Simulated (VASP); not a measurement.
# Rb2IrF6 (P-3m1) in VASP: single point with BLYP+D3(BJ)

Aim: the single point of Rb2IrF6 with BLYP+D3(BJ).

Everything below comes from runs of VASP 6.6.1. Logs are shortened: lines on timing, memory, paths and dates and some standing lists are left out, and cuts for length are marked.

## 1. The cell of the first run

It takes space group P-3m1 (No. 164, trigonal). The conventional cell has a = 6.006 Å, b = 6.006 Å, c = 4.764 Å, α = 90.00°, β = 90.00°, γ = 120.00°. Rb (site symmetry 3m) has 12 F at 2.91 to 3.07 Å and 3 Ir at 3.74 Å within 3.8 Å. Within 2.6 Å of Ir (site symmetry -3m) lie 6 F at 1.98 Å. F (site symmetry m) has 1 Ir at 1.98 Å within 2.6 Å.

## 2. Single point, BLYP+D3(BJ)

INCAR reads:

```
PREC     = Accurate       # precision mode
ENCUT    = 700            # plane-wave cutoff, eV
EDIFF    = 1E-6           # SCF threshold, eV
ISMEAR   = -1             # smearing method
SIGMA    = 0.05           # smearing width, eV
LREAL    = F              # projectors in reciprocal space
LASPH    = T              # aspherical terms in the spheres
NELM     = 120            # most SCF steps
ALGO     = Normal         # electronic algorithm
ISIF     = 2              # what is computed and relaxed
LWAVE    = F              # write WAVECAR
LCHARG   = F              # write CHGCAR
GGA      = B5             # functional
ALDAX    = 1.0          
AGGAX    = 1.0          
AGGAC    = 1.0          
ALDAC    = 0.0          
IVDW     = 12             # dispersion correction
VDW_S6   = 1.0          
VDW_S8   = 2.6996       
VDW_A1   = 0.4298       
VDW_A2   = 4.2359       
NBANDS   = 48             # bands
GGA_COMPAT= F
```

KPOINTS reads:

```
Automatic mesh
0
Gamma
  6 6 6
```

POSCAR reads:

```
Rb2IrF6
1.0
    6.0057182644      0.0000000000      0.0000000000
   -3.0028591322      5.2011045850      0.0000000000
    0.0000000000      0.0000000000      4.7644794624
Rb Ir F
2 1 6
Direct
    0.6666666667      0.3333333333      0.2057410326
    0.3333333333      0.6666666667      0.7942589674
    0.0000000000      0.0000000000      0.5000000000
    0.1595002664      0.3190005327      0.2739239898
    0.6809994673      0.8404997336      0.2739239898
    0.1595002664      0.8404997336      0.2739239898
    0.3190005327      0.1595002664      0.7260760102
    0.8404997336      0.6809994673      0.7260760102
    0.8404997336      0.1595002664      0.7260760102
```

Potentials or basis: VASP PAW PBE potentials, release 64 (Rb_sv, Ir_sv_GW, F).

Command:

```sh
$ cat potpaw_PBE.64/Rb_sv/POTCAR potpaw_PBE.64/Ir_sv_GW/POTCAR potpaw_PBE.64/F/POTCAR > POTCAR
$ mpirun -np 1 vasp_std > vasp.out
```

OUTCAR:

```text
PREC = Accurate
   ENCUT = 700
   EDIFF = 1E-6
   ISMEAR = -1
   LREAL = F
   LASPH = T
   NELM = 120
   ISIF = 2
   GGA = B5
   IVDW = 12
 IVDW          = 12

 ion  position               nearest neighbor table
   1  0.667  0.333  0.206-   9 2.91   7 2.91   8 2.91   4 3.02   4 3.02   5 3.02   6 3.02   6 3.02
                             5 3.02   9 3.07   7 3.07   8 3.07   3 3.74   3 3.74   3 3.74   2 3.98
   2  0.333  0.667  0.794-   6 2.91   5 2.91   4 2.91   8 3.02   8 3.02   7 3.02   9 3.02   9 3.02
                             7 3.02   6 3.07   5 3.07   4 3.07   3 3.74   3 3.74   3 3.74   1 3.98
   3  0.000  0.000  0.500-   5 1.98   7 1.98   4 1.98   8 1.98   6 1.98   9 1.98   1 3.74   2 3.74
                             1 3.74   2 3.74   1 3.74   2 3.74
   4  0.160  0.319  0.274-   3 1.98   2 2.91   1 3.02   1 3.02   2 3.07
   5  0.681  0.840  0.274-   3 1.98   2 2.91   1 3.02   1 3.02   2 3.07
   6  0.160  0.840  0.274-   3 1.98   2 2.91   1 3.02   1 3.02   2 3.07
   7  0.319  0.160  0.726-   3 1.98   1 2.91   2 3.02   2 3.02   1 3.07
   8  0.840  0.681  0.726-   3 1.98   1 2.91   2 3.02   2 3.02   1 3.07
   9  0.840  0.160  0.726-   3 1.98   1 2.91   2 3.02   2 3.02   1 3.07

  LATTYP: Found a hexagonal cell.
 ALAT       =     6.0057182644
 C/A-ratio  =     0.7933238378

  Lattice vectors:

 A1 = (   6.0057182644,   0.0000000000,   0.0000000000)
 A2 = (  -3.0028591322,   5.2011045850,   0.0000000000)
 A3 = (   0.0000000000,   0.0000000000,   4.7644794624)

Analysis of symmetry for initial positions (statically):
=====================================================================
 Subroutine PRICEL returns:
 Original cell was already a primitive cell.

 Routine SETGRP: Setting up the symmetry group for a
 hexagonal supercell.

 Subroutine GETGRP returns: Found 12 space group operations
 (whereof 12 operations were pure point group operations)
 out of a pool of 24 trial point group operations.

The static configuration has the point symmetry D_3d.

Analysis of symmetry for dynamics (positions and initial velocities):
=====================================================================
 Subroutine PRICEL returns:
 Original cell was already a primitive cell.

 Routine SETGRP: Setting up the symmetry group for a
 hexagonal supercell.

 Subroutine GETGRP returns: Found 12 space group operations
 (whereof 12 operations were pure point group operations)
 out of a pool of 24 trial point group operations.

The dynamic configuration has the point symmetry D_3d.

 Subroutine INISYM returns: Found 12 space group operations
 (whereof 12 operations are pure point group operations),
[... 119 lines left out ...]
   TEBEG  =    0.0;   TEEND  =   0.0 temperature during run
   PSTRESS=    0.0 pullay stress
   NELECT =      77.0000    total number of electrons
   NUPDOWN=      -1.0000    fix difference up-down
   EMIN   =  10.00;   EMAX   =-10.00  energy-range for DOS
   EFERMI =   0.00;   METHOD = LEGACY
   ISMEAR =    -1;   SIGMA  =   0.05  broadening in eV -4-tet -1-fermi 0-gaus
   EFERMI_NEDOS =   21; number of points for ismear=-14 and -15
   IALGO  =     38    algorithm
   IMIX   =      4    mixing-type and parameters
     AMIX     =   0.40;   BMIX     =  1.00
     AMIX_MAG =   1.60;   BMIX_MAG =  1.00
  volume/ion in A,a.u.               =      16.54       111.59
  Fermi-wavevector in a.u.,A,eV,Ry     =   1.314255  2.483582 23.500894  1.727267
  Thomas-Fermi vector in A             =   2.444521
   LORBIT       =      0    0 simple, 1 ext, 2 COOP (PROOUT), +10 PAW based schemes
   GGA     = B5    functional components
   LHFCALC =     F    Hartree Fock is set to
   AEXX    =    0.0000 exact exchange contribution
   IVDW    =    12    specifies the selected vdW correction
   LEPSILON=     F    determine dielectric tensor
   LRPA    =     F    only Hartree local field effects (RPA)
 non-spin polarized calculation
  energy-cutoff  :      700.00
  volume of cell :      148.83
 maximum number of plane-waves:      6288
 NGX is ok and might be reduce to    54
   NGX = 25   NGY = 25   NGZ = 21

 number of electron      76.9999990 magnetization

 Free energy of the ion-electron system (eV)
  ---------------------------------------------------
  ext. energy  EPLUGINS =         0.00000000
  ---------------------------------------------------
  free energy    TOTEN  =       -40.30473172 eV

  energy without entropy =      -40.19003926  energy(sigma->0) =      -40.24738549

 E-fermi :   0.5455     XC(G=0):  -8.9586

 val. band max:        0.5371124735   @ k =   0.3333   0.1667   0.0000
 cond. band min:       0.5468013279   @ k =   0.3333   0.1667   0.5000
 fundamental gap:      0.0096888544
 Fermi energy:         0.5454507534

 k-point     1 :       0.0000    0.0000    0.0000
  band No.  band energies     occupation
      1     -91.9143      2.00000
      2     -48.9871      2.00000
      3     -48.9871      2.00000
      4     -48.8708      2.00000
      5     -24.0733      2.00000
      6     -23.9523      2.00000
[... 1213 lines left out ...]
     47       9.3585      0.00000
     48       9.9409      0.00000

 [... further k-points ...]

------------------------ aborting loop because EDIFF is reached ----------------------------------------

 Edisp (eV)   -2.68696

 E8    (eV) :    -1.9828

  FORCE on cell =-STRESS in cart. coord.  units (eV):
  Direction    XX          YY          ZZ          XY          YZ          ZX
  --------------------------------------------------------------------------------------
  -------------------------------------------------------------------------------------
  Total       0.14797     0.14797     0.02898     0.00000     0.00000     0.00000
  in kB       1.59295     1.59295     0.31201     0.00000     0.00000     0.00000
  external pressure =        1.17 kB  Pullay stress =        0.00 kB

 VOLUME and BASIS-vectors are now :
 -----------------------------------------------------------------------------
  energy-cutoff  :      700.00
  volume of cell :      148.83
      direct lattice vectors                 reciprocal lattice vectors
     6.005718264  0.000000000  0.000000000     0.166507977  0.096133425  0.000000000
    -3.002859132  5.201104585  0.000000000     0.000000000  0.192266851  0.000000000
     0.000000000  0.000000000  4.764479462     0.000000000  0.000000000  0.209886517

 POSITION                                       TOTAL-FORCE (eV/Angst)
 -----------------------------------------------------------------------------------
      3.00286      1.73370      0.98025         0.000000     -0.000000     -0.009245
     -0.00000      3.46740      3.78423         0.000000     -0.000000      0.009245
      0.00000      0.00000      2.38224         0.000000     -0.000000      0.000000
      0.00000      1.65916      1.30511         0.000000      0.063383     -0.041942
      1.56599      4.37153      1.30511        -0.054892     -0.031692     -0.041942
     -1.56599      4.37153      1.30511         0.054892     -0.031692     -0.041942
      1.43687      0.82958      3.45937         0.054892      0.031692      0.041942
      3.00286      3.54195      3.45937         0.000000     -0.063383      0.041942
      4.56885      0.82958      3.45937        -0.054892      0.031692      0.041942
 -----------------------------------------------------------------------------------
    total drift:                                0.000000      0.000000      0.000000

  FREE ENERGIE OF THE ION-ELECTRON SYSTEM (eV)
  ---------------------------------------------------
  free  energy   TOTEN  =       -42.9916906233 eV

  energy  without entropy=      -42.8769981600  energy(sigma->0) =      -42.93434439
```

stdout:

```text
POSCAR found type information on POSCAR RbIrF
 POSCAR found :  3 types and       9 ions
 scaLAPACK will be used
 -----------------------------------------------------------------------------
|                                                                             |
|                                                                             |
|     You enforced a specific xc type in the INCAR file but a different       |
|     I HOPE YOU KNOW WHAT YOU ARE DOING!                                     |
|                                                                             |
 -----------------------------------------------------------------------------

 LDA part: xc-table for (Slater(with rela. corr.)+VWN5), standard interpolation
 POSCAR, INCAR and KPOINTS ok, starting setup
 FFT: planning ... GRIDC
 FFT: planning ... GRID_SOFT
 FFT: planning ... GRID
 WAVECAR not read
 entering main loop
```

Run time: 10 min. Hardware: 1 thread of Intel Xeon Platinum 8259CL at 2.50GHz (Skylake/Cascade Lake), shared host; peak memory 0.57 GiB.

What came out:

```yaml
Free_energy: -42.9917 eV
Pressure: 0.1 GPa
Largest_force: 0.076 eV/Å
Band_gap_on_the_k_mesh: zero (an odd number of electrons rules out a gap without spin polarisation)
Dispersion_energy_per_atom: -0.299 eV
```

Forces in eV/Å, atoms in the order of the input:
```
Rb   0.000  0.000 -0.009
Rb   0.000  0.000  0.009
Ir   0.000  0.000  0.000
F    0.000  0.063 -0.042
F   -0.055 -0.032 -0.042
F    0.055 -0.032 -0.042
F    0.055  0.032  0.042
F    0.000 -0.063  0.042
F   -0.055  0.032  0.042
```

Caveat: the PAW data sets were made with another functional, which shifts forces and pressure a little; spin-orbit coupling is left out, which moves the levels of the heavy elements; an odd number of electrons without spin polarisation forces a metal; a magnetic or distorted state may lie lower.
